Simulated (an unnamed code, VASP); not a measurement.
# Cross-check of CsI between VASP and the unnamed code, part 2 of 2

One calculation is typed for both programs; each brings its own data sets and cutoff. How far apart do they land? The cell is taken from a series of VASP runs on this material, whose earlier steps may have relaxed, scaled or displaced it; both programs get it as it stands.

VASP 6.6.1 and the unnamed code.

So far: The starting structure; VASP: band structure, HSE06, spin-orbit coupling.

### Step 3. The unnamed code: band structure, HSE06, spin-orbit coupling

Level of this step: the unnamed code beside VASP: Kohn-Sham DFT, plane waves, HSE06, spin-orbit coupling (unnamed code).

The unnamed code runs on its fully relativistic PAW (standard-fr) files.

The same cell, functional, mesh and smearing now go to the unnamed code, which takes its cutoff from its data sets.

input.yaml reads:

```yaml
crystal:
  lattice:
    - [4.5667, 0.0, 0.0]
    - [0.0, 4.5667, 0.0]
    - [0.0, 0.0, 4.5667]
  atoms:
    - { symbol: Cs, position: [0.0, 0.0, 0.0] }
    - { symbol: I, position: [0.5, 0.5, 0.5] }
hamiltonian:
  xc: { exchange: pbe, correlation: pbe, exx: { coeff: 0.25, omega: 0.2 } }
  pseudopotentials: { kind: paw_fr }
magnetization:
  noncollinear: true
  spin_orbit: true
kpoints:
  mp_grid: { grid: [3, 3, 3] }
  band_path:
    path:
      - [0.0, 0.0, 0.0]
      - [0.0, 0.27778, 0.0]
      - [0.0, 0.5, 0.0]
      - [0.33333, 0.5, 0.0]
      - [0.44444, 0.44444, 0.0]
      - [0.16667, 0.16667, 0.0]
      - [0.11111, 0.11111, 0.11111]
      - [0.38889, 0.38889, 0.38889]
      - [0.38889, 0.5, 0.38889]
      - [0.05556, 0.5, 0.05556]
      - [0.5, 0.5, 0.16667]
      - [0.5, 0.5, 0.5]
    npoints: 1
scf:
  occupations: { method: gaussian, width: 0.03 }
  n_extra_bands: 14
output:
  forces: true
  stress: true
  eigenvalues: true
```

The run is started by

```bash
$ dft run input.yaml --threads 4 --pin off --max-ram 9216MiB --backend cpu --events-out ev --progress --plain --runs-dir out
```

Numbers of over 12 decimals in the logs are rounded to 6 here.

The log of the run:

```text
Warning: output.stress: scf.convergence.dr2_threshold = 1e-7 eV (the SCF's general default) is looser than the 2e-10 eV advised for a printed stress (1e-10 eV for each atom of the cell: 2). What an SCF threshold leaves in a stress goes as its square root, and in the free energy as the threshold itself, and one threshold admits the most on a small cell: [figures from the program's tests cut] Set scf.convergence.dr2_threshold to 2e-10 eV or tighter. The threshold is an SCF's pass mark: one that does not reach it within its budget of iterations ends unconverged, or closes short of it on a stop that the run arms, and scf.convergence.dr2_threshold's page says what that costs each kind of run
Warning: output.stress: scf.exx.energy_threshold = 1e-6 eV is looser than the 2e-8 eV advised for a stress under a hybrid functional (1e-8 eV for each atom of the cell: 2). Every SCF of the exchange loop can meet its threshold on dr2 while the loop round them stops early: no threshold on dr2 bounds what that leaves in the stress. Set scf.exx.energy_threshold to 2e-8 eV or tighter. The threshold is the loop's pass mark: a loop that does not reach it within its budget of cycles ends unconverged, and scf.exx.energy_threshold's page has the law
scf.n_extra_bands = 14 over 26 filled bands (N_el = 26.0): the run solves 40 bands
Engine: dft, aarch64-unknown-linux-gnu
Pseudopotentials: kind: paw_fr
Pseudopotential: Cs, paw_fr, valence charge 9, recommended cutoff 420 eV (normal), Cs.paw#standard-fr
Pseudopotential: I, paw_fr, valence charge 17, recommended cutoff 420 eV (normal), I.paw#standard-fr
Functional definition: unnamed
  parameter a_1 = 0.25
  parameter omega_1 = 0.2/angstrom
  exchange = pbe_x + (-a_1)*pbe_x_sr(omega_1) + a_1*exact_x_sr(omega_1)
  correlation = pbe_c
non-collinear run that drives no moment, with spin-orbit: no starting moment large enough to seed its density (crystal.atoms[].spin), no starting occupations that ask for one, no magnetisation constraint and no magnetic field, so the semilocal B_xc is pinned to zero
Crystal: 2 atoms, lattice volume = 95.237 Å³
Basis set: ecut = 420 eV, 1863 PW (Γ), exchange–correlation on 64×64×64 points (8 copies of the dense FFT grid, shifted against one another)
Bands: 40, of which v1, the nominal top of the filled ones, is band 26 counted from 1 (25 counted from 0)
Symmetry: 48 space group operations + 48 with time reversal
Magnetic group: BNS 221.93 (UNI 1595), of the structure as read, at distance tolerance 4.6e-5 Å
k-points: 4 of 27
Projection manifold: j_resolved (fully-relativistic pseudo-atomic orbitals)
Non-local potential: Cs, projectors of the file, l = 0: 3, l = 1: 4, l = 2: 4, l = 3: 4
Non-local potential: I, projectors of the file, l = 0: 2, l = 1: 4, l = 2: 4, l = 3: 4
PAW form: soft (Blöchl's): semilocal exchange-correlation on the pseudo side does not see the compensation charge
PAW frozen core: Cs, regenerated for the run's functional, and the local potential with it (the file was generated under x = pbe(κ = 0.804, μ = 0.219515), c = pbe(β = 0.066725))
PAW frozen core: I, regenerated for the run's functional, and the local potential with it (the file was generated under x = pbe(κ = 0.804, μ = 0.219515), c = pbe(β = 0.066725))
PAW one-centre angular grid: Cs, 194 points (default); XC on 96 Gauss nodes
PAW one-centre angular grid: I, 590 points (default); XC on 205 of its mesh's 2799 points in the sphere
Initial density: superposition of atomic densities (chi_scale 0.1, normalization cell, long waves kept (reshape's long-wave potential 0.00 eV rms))
Initial wavefunctions: pseudopotential atomic-orbital guess
Functional: x = pbe(κ = 0.804, μ = 0.219515), c = pbe(β = 0.066725), warm-up for x = pbe(κ = 0.804, μ = 0.219515) + 0.25 (exact − pbe) at short range (hse, ω = 0.2 Å⁻¹), c = pbe(β = 0.066725)
SCF iter   1: F=—  HF=-13195.133596 eV  |F-HF|=—  |Δ(HF+E_count)|=         —  Δρ=3.42e-2  dr2=2.88e0  dr2_m=0.00e0 (ungated)  ethr=1.00e-1  |M|=0.00e0 ∫|m|=0.00e0 μB  |m|>n=0.0e0 m-floor=0.0e0 τ_xc=0.0e0  β_m=0.30  ⟨swp⟩=7.8  Hψ=640  notcnv=0
preconditioner: auto → none  [insulator: Δε(μ)=2.202 eV  Ē_g=11.552 eV  σ=0.030 eV  W_gap=1.00  n_scr=18 (ndim 8)  ℏωp=14.2 eV  f_vac=0.000  D(μ)=0.00/eV (n_scr^D=0)]
SCF iter   2: F=—  HF=-13194.105448 eV  |F-HF|=—  |Δ(HF+E_count)|=    1.03e0  Δρ=1.30e-2  dr2=3.21e-1  dr2_m=0.00e0 (ungated)  ethr=1.11e-2  |M|=0.00e0 ∫|m|=0.00e0 μB  |m|>n=0.0e0 m-floor=0.0e0 τ_xc=0.0e0  β_m=0.37  ⟨swp⟩=5.0  Hψ=436  notcnv=0  defer=4
iter 3 solved again at ethr=5.91e-5 eV; its pass at ethr=1.23e-3 eV (dr2=1.54e-2 eV) is discarded
SCF iter   3: F=—  HF=-13194.000481 eV  |F-HF|=—  |Δ(HF+E_count)|=   1.05e-1  Δρ=4.39e-3  dr2=1.56e-2  dr2_m=0.00e0 (ungated)  ethr=5.91e-5  |M|=0.00e0 ∫|m|=0.00e0 μB  |m|>n=0.0e0 m-floor=0.0e0 τ_xc=0.0e0  β_m=0.54  ⟨swp⟩=4.2  Hψ=880  notcnv=0  defer=6
SCF iter   4: F=—  HF=-13194.008507 eV  |F-HF|=—  |Δ(HF+E_count)|=   8.03e-3  Δρ=1.24e-3  dr2=1.54e-3  dr2_m=0.00e0 (ungated)  ethr=5.91e-5  |M|=0.00e0 ∫|m|=0.00e0 μB  |m|>n=0.0e0 m-floor=0.0e0 τ_xc=0.0e0  β_m=0.60  ⟨swp⟩=3.2  Hψ=424  notcnv=0
[...]
Exchange kernel: α = 0.2500, screened, ω = 0.2000 Å⁻¹, Wigner–Seitz truncation, v(0) = 1085.4746 eV·Å³, q-mesh 3×3×3, nearest image of the exchange supercell L = 13.70 Å, pair-density grid 20×20×20, without the augmentation charges, whose exchange is taken in its separable form by FFT convolution over the k-point mesh (sized by the pseudopotential files, 30×30×30 at the most), smooth part of the exact exchange by density-matrix convolution
Frozen-core exchange: fock
SCF iter   1: F=—  HF=-13192.691374 eV  |F-HF|=—  |Δ(HF+E_count)|=         —  Δρ=1.44e-3  dr2=3.36e-3  dr2_m=0.00e0 (ungated)  ethr=2.17e-6  |M|=0.00e0 ∫|m|=0.00e0 μB  |m|>n=0.0e0 m-floor=0.0e0 τ_xc=0.0e0  β_m=0.30  ⟨swp⟩=8.8  Hψ=834  notcnv=0
preconditioner: auto → none  [insulator: Δε(μ)=4.643 eV  Ē_g=13.309 eV  σ=0.030 eV  W_gap=1.00  n_scr=18 (ndim 8)  ℏωp=14.2 eV  f_vac=0.018  D(μ)=0.00/eV (n_scr^D=0)]
SCF iter   2: F=—  HF=-13192.690726 eV  |F-HF|=—  |Δ(HF+E_count)|=   6.48e-4  Δρ=7.28e-4  dr2=7.28e-4  dr2_m=0.00e0 (ungated)  ethr=2.17e-6  |M|=0.00e0 ∫|m|=0.00e0 μB  |m|>n=0.0e0 m-floor=0.0e0 τ_xc=0.0e0  β_m=0.64  ⟨swp⟩=3.5  Hψ=408  notcnv=0
SCF iter   3: F=—  HF=-13192.693008 eV  |F-HF|=—  |Δ(HF+E_count)|=   2.28e-3  Δρ=2.04e-4  dr2=3.63e-5  dr2_m=0.00e0 (ungated)  ethr=2.02e-6  |M|=0.00e0 ∫|m|=0.00e0 μB  |m|>n=0.0e0 m-floor=0.0e0 τ_xc=0.0e0  β_m=0.64  ⟨swp⟩=4.0  Hψ=388  notcnv=0
SCF iter   4: F=—  HF=-13192.693006 eV  |F-HF|=—  |Δ(HF+E_count)|=   1.66e-6  Δρ=5.60e-5  dr2=3.45e-6  dr2_m=0.00e0 (ungated)  ethr=1.01e-7  |M|=0.00e0 ∫|m|=0.00e0 μB  |m|>n=0.0e0 m-floor=0.0e0 τ_xc=0.0e0  β_m=0.79  ⟨swp⟩=2.8  Hψ=280  notcnv=0
SCF iter   5: F=-13192.693028 eV  HF=-13192.693028 eV  |F-HF|=2.88e-8  |Δ(HF+E_count)|=   2.17e-5  Δρ=1.81e-5  dr2=2.03e-7  dr2_m=0.00e0 (ungated)  ethr=5.65e-9  |M|=0.00e0 ∫|m|=0.00e0 μB  |m|>n=0.0e0 m-floor=0.0e0 τ_xc=0.0e0  ⟨swp⟩=4.2  Hψ=514  notcnv=0
SCF 2 stopped early in 5 iterations: F = -13192.693028 eV  dr2 = 2.03e-7
hybrid outer 1: dexx = +2.358e-3 eV, tail = 6.93e-6 eV
Projection manifold: j_resolved (fully-relativistic pseudo-atomic orbitals)
Exchange kernel: α = 0.2500, screened, ω = 0.2000 Å⁻¹, Wigner–Seitz truncation, v(0) = 1085.4746 eV·Å³, q-mesh 3×3×3, nearest image of the exchange supercell L = 13.70 Å, pair-density grid 20×20×20, without the augmentation charges, whose exchange is taken in its separable form by FFT convolution over the k-point mesh (sized by the pseudopotential files, 30×30×30 at the most), smooth part of the exact exchange by density-matrix convolution
Frozen-core exchange: fock
SCF iter   1: F=—  HF=-13192.693044 eV  |F-HF|=—  |Δ(HF+E_count)|=         —  Δρ=2.21e-5  dr2=6.53e-7  dr2_m=0.00e0 (ungated)  ethr=1.33e-7  |M|=0.00e0 ∫|m|=0.00e0 μB  |m|>n=0.0e0 m-floor=0.0e0 τ_xc=0.0e0  β_m=0.30  ⟨swp⟩=5.8  Hψ=420  notcnv=0
preconditioner: auto → none  [insulator: Δε(μ)=4.649 eV  Ē_g=13.312 eV  σ=0.030 eV  W_gap=1.00  n_scr=18 (ndim 8)  ℏωp=14.2 eV  f_vac=0.027  D(μ)=0.00/eV (n_scr^D=0)]
SCF iter   2: F=—  HF=-13192.693043 eV  |F-HF|=—  |Δ(HF+E_count)|=   2.45e-7  Δρ=9.66e-6  dr2=4.95e-8  dr2_m=0.00e0 (ungated)  ethr=2.36e-9  |M|=0.00e0 ∫|m|=0.00e0 μB  |m|>n=0.0e0 m-floor=0.0e0 τ_xc=0.0e0  β_m=0.65  ⟨swp⟩=3.0  Hψ=296  notcnv=0
SCF iter   3: F=—  HF=-13192.693043 eV  |F-HF|=—  |Δ(HF+E_count)|=   9.75e-8  Δρ=5.30e-6  dr2=4.60e-8  dr2_m=0.00e0 (ungated)  ethr=1.63e-10  |M|=0.00e0 ∫|m|=0.00e0 μB  |m|>n=0.0e0 m-floor=0.0e0 τ_xc=0.0e0  β_m=0.65  ⟨swp⟩=4.2  Hψ=458  notcnv=0  defer=2
SCF iter   4: F=-13192.693043 eV  HF=-13192.693043 eV  |F-HF|=4.71e-9  |Δ(HF+E_count)|=   2.24e-8  Δρ=1.27e-6  dr2=5.13e-9  dr2_m=0.00e0 (ungated)  ethr=1.63e-10  |M|=0.00e0 ∫|m|=0.00e0 μB  |m|>n=0.0e0 m-floor=0.0e0 τ_xc=0.0e0  ⟨swp⟩=3.0  Hψ=340  notcnv=0
SCF 3 converged in 4 iterations: F = -13192.693043 eV  dr2 = 5.13e-9
  Residual-converged pass: ⟨swp⟩=3.0  Hψ=290  notcnv=0  max |occ|·‖R‖ = 2.1e-6 eV (tolerance 2.4e-6 eV)  dr2=5.00e-9  dr2_m=0.00e0 (ungated)  dr2_onsite=4.95e-10  max |Δocc| = 0.0e0
hybrid outer 2: dexx = +9.087e-8 eV, tail = 1.44e-8 eV, Δε = 2.45e-3 eV (about 1.34e-4 eV left of the loop's levels)
NSCF: frozen V_eff on 12 k-points
hybrid SCF converged: 2 outer / 9 inner (+5 warm-up), last move |dexx| = 9.09e-8 eV, tail = 1.44e-8 eV
Magnetization: |M| = 0.0000 μB,  M = (+0.0000, +0.0000, +0.0000) μB
Absolute magnetization: 0.0000 μB (∫|m|)
  site 0: m = (+0.0000, +0.0000, +0.0000) μB, |m| = 0.0000 μB  (R = 1.63 Å)
  site 1: m = (+0.0000, +0.0000, +0.0000) μB, |m| = 0.0000 μB  (R = 1.63 Å)
Free energy (F): -13192.693043 eV
Frozen-core exchange: fock
Harris-Foulkes:  -13192.693043 eV  (|F-HF|=4.71e-9)
Internal energy: -13192.693043 eV  (E = F + TS)
E sigma→0 (E₀):  -13192.693043 eV
Fermi energy:    5.876962 eV
--- Per-component energies (eV) ---
  E_band       = -482.561033
  E_kinetic    = 332.057277
  E_local      = -2448.755507  (includes V_loc(G=0)·N_el)
  E_nonlocal   = -59.576628
  E_hartree    = 1219.251741
  E_xc         = -243.471347
  E_vxc        = -205.291609  (∫ρ·V_xc dr)
  E_exx        = -66.846841  (= α·E_x^exact, valence–valence)
  E_paw        = -9882.858484  (= ΣΔE_a)
  E_vpaw       = -405.807482  (= ΣTr[D̂ρ^β])
  E_aug_tail   = 0.000005  (compensation charges beyond the density's cutoff)
  E_ewald      = -2041.990108
  E_core_change = -0.503152  (= ΣΔE_core)
  E_smearing   = -0.000000  (= −TS)
  E_closure    = 0.000000  (closes the sum)
  Σ components = -13192.693043   (vs F -13192.693043, Δ=1.82e-12)
--- Forces (eV/Å), atoms counted from 1 ---
  atom   1  Cs     0.00000000     0.00000000     0.00000000
  atom   2  I      0.00000000    -0.00000000     0.00000000
  max |Σ_I F_I| component: 2.08e-27 eV/Å
--- Stress (GPa, compression-positive) ---
        0.628371      -0.000000       0.000000
       -0.000000       0.628371       0.000000
        0.000000       0.000000       0.628371
  P = ⅓ Tr σ = 0.6284 GPa (6.284 kbar)
--- Band table (eV) ---
  k-point 0: bands = [... 22 lower, 3.5527, 3.5527, 3.5527, 3.5527, 8.2011, 8.2011, 8.4550, 8.4550, ... 10 higher]
  k-point 1: bands = [... 22 lower, 2.8979, 2.8979, 3.4172, 3.4172, 9.1206, 9.1206, 9.9646, 9.9646, ... 10 higher]
  k-point 2: bands = [... 22 lower, 2.6369, 2.6369, 3.3413, 3.3413, 9.1037, 9.1037, 9.6741, 9.6741, ... 10 higher]
  k-point 3: bands = [... 22 lower, 2.5194, 2.5194, 2.6240, 2.6240, 10.0410, 10.0410, 10.6602, 10.6602, ... 10 higher]
```

Wall time 98 s (4 threads of Arm Neoverse V2, shared host); peak memory 1.4 GiB; 5.7 min of CPU time.

In the SCF lines HF is the Harris–Foulkes energy and dr2 the Hartree energy of the density residual, in eV; the loop may stop once dr2 is under the threshold and the program's other checks hold. Hψ counts applications of the Hamiltonian.

### Step 4. Side by side

Known differences besides the potentials themselves: spin-orbit coupling enters by fully relativistic files in the unnamed code and inside the spheres in VASP; exact exchange at q = 0 is treated differently, which shows on coarse meshes; VASP keeps PBE cores, the unnamed code makes them for the functional; the data sets hold 26 valence electrons in the unnamed code (fully relativistic PAW (standard-fr) files) and 16 in VASP; the cutoff is 420 eV in the unnamed code and 350 eV in VASP; VASP takes a coarser grid for exact exchange (PRECFOCK = Fast). Total energies have different zeros and are not compared.

Both answers:

```tsv
quantity	unnamed code	VASP	difference
gap over the path points (eV)	4.648	4.641	+0.007
```

Levels at points of the path, from each program's valence-band top (eV; 8 filled, then empty):

```tsv
k (reciprocal lattice)	unnamed code	VASP
0.000 0.000 0.000	-7.28 -7.28 -1.13 -1.13 0.00 0.00 0.00 0.00 4.65 4.65 4.90 4.90 4.90 4.90	-7.29 -7.29 -1.06 -1.06 0.00 0.00 0.00 0.00 4.64 4.64 4.92 4.92 4.92 4.92
0.000 0.278 0.000	-7.23 -7.23 -1.63 -1.63 -0.58 -0.58 -0.10 -0.10 5.38 5.38 5.98 5.98 6.46 6.46	-7.24 -7.24 -1.59 -1.59 -0.57 -0.57 -0.11 -0.11 5.40 5.40 5.98 5.98 6.49 6.49
0.000 0.500 0.000	-7.20 -7.20 -2.07 -2.07 -0.74 -0.74 -0.18 -0.18 6.01 6.01 7.29 7.29 7.50 7.50	-7.21 -7.21 -2.03 -2.03 -0.72 -0.72 -0.18 -0.18 6.03 6.03 7.29 7.29 7.60 7.60
0.333 0.500 0.000	-7.30 -7.30 -1.67 -1.67 -0.95 -0.95 -0.18 -0.18 5.35 5.35 6.00 6.00 7.25 7.25	-7.31 -7.31 -1.63 -1.63 -0.94 -0.94 -0.18 -0.18 5.36 5.36 6.00 6.00 7.27 7.27
0.444 0.444 0.000	-7.31 -7.31 -1.62 -1.62 -0.97 -0.97 -0.14 -0.14 5.06 5.06 5.78 5.78 6.97 6.97	-7.32 -7.32 -1.57 -1.57 -0.96 -0.96 -0.13 -0.13 5.07 5.07 5.78 5.78 6.99 6.99
0.167 0.167 0.000	-7.25 -7.25 -1.41 -1.41 -0.50 -0.50 -0.15 -0.15 5.40 5.40 5.66 5.66 5.87 5.87	-7.26 -7.26 -1.35 -1.35 -0.49 -0.49 -0.15 -0.15 5.42 5.42 5.66 5.66 5.89 5.89
0.111 0.111 0.111	-7.26 -7.26 -1.31 -1.31 -0.34 -0.34 -0.17 -0.17 5.38 5.38 5.43 5.43 5.43 5.43	-7.27 -7.27 -1.25 -1.25 -0.34 -0.34 -0.17 -0.17 5.39 5.39 5.43 5.43 5.45 5.45
0.389 0.389 0.389	-7.54 -7.54 -2.02 -2.02 -1.23 -1.23 -1.13 -1.13 6.78 6.78 7.37 7.37 7.58 7.58	-7.54 -7.54 -1.97 -1.97 -1.22 -1.22 -1.13 -1.13 6.80 6.80 7.39 7.39 7.59 7.59
0.389 0.500 0.389	-7.53 -7.53 -2.08 -2.08 -1.29 -1.29 -1.19 -1.19 7.01 7.01 7.39 7.39 7.64 7.64	-7.54 -7.54 -2.03 -2.03 -1.29 -1.29 -1.19 -1.19 7.03 7.03 7.41 7.41 7.65 7.65
0.056 0.500 0.056	-7.21 -7.21 -2.03 -2.03 -0.75 -0.75 -0.20 -0.20 6.05 6.05 7.20 7.20 7.45 7.45	-7.22 -7.22 -2.00 -2.00 -0.73 -0.73 -0.20 -0.20 6.07 6.07 7.20 7.20 7.47 7.47
```

Among the levels compared at these points, filled levels agree within 66 meV and empty ones within 95 meV.

### Step 5. Outcome

```yaml
difference_in_gap_over_the_path_points_band_structure_hse06_spin_orbit_coupling: 0.0074 eV
```

**Reading.** The difference in gap over the path points is 0.0074 eV (band structure, HSE06, spin-orbit coupling), within the 0.08 eV picked in this series as the mark of a large difference. Such differences can come from data sets, numerical settings and the points named under the comparisons, not from the functional's error against experiment.

[Lines on the potential files, build, host, timing and source positions are cut from VASP's logs without a mark.]

[Logs are printed without paths, hosts, clocks, repeated set-up lines and the standing remarks that a program may print on its own settings, such as how far it seeks lower states.]

[Hosts, paths, dates, database ids (printed as entryN), source tags and the programs' standing remarks are cut or masked in the printed files.]
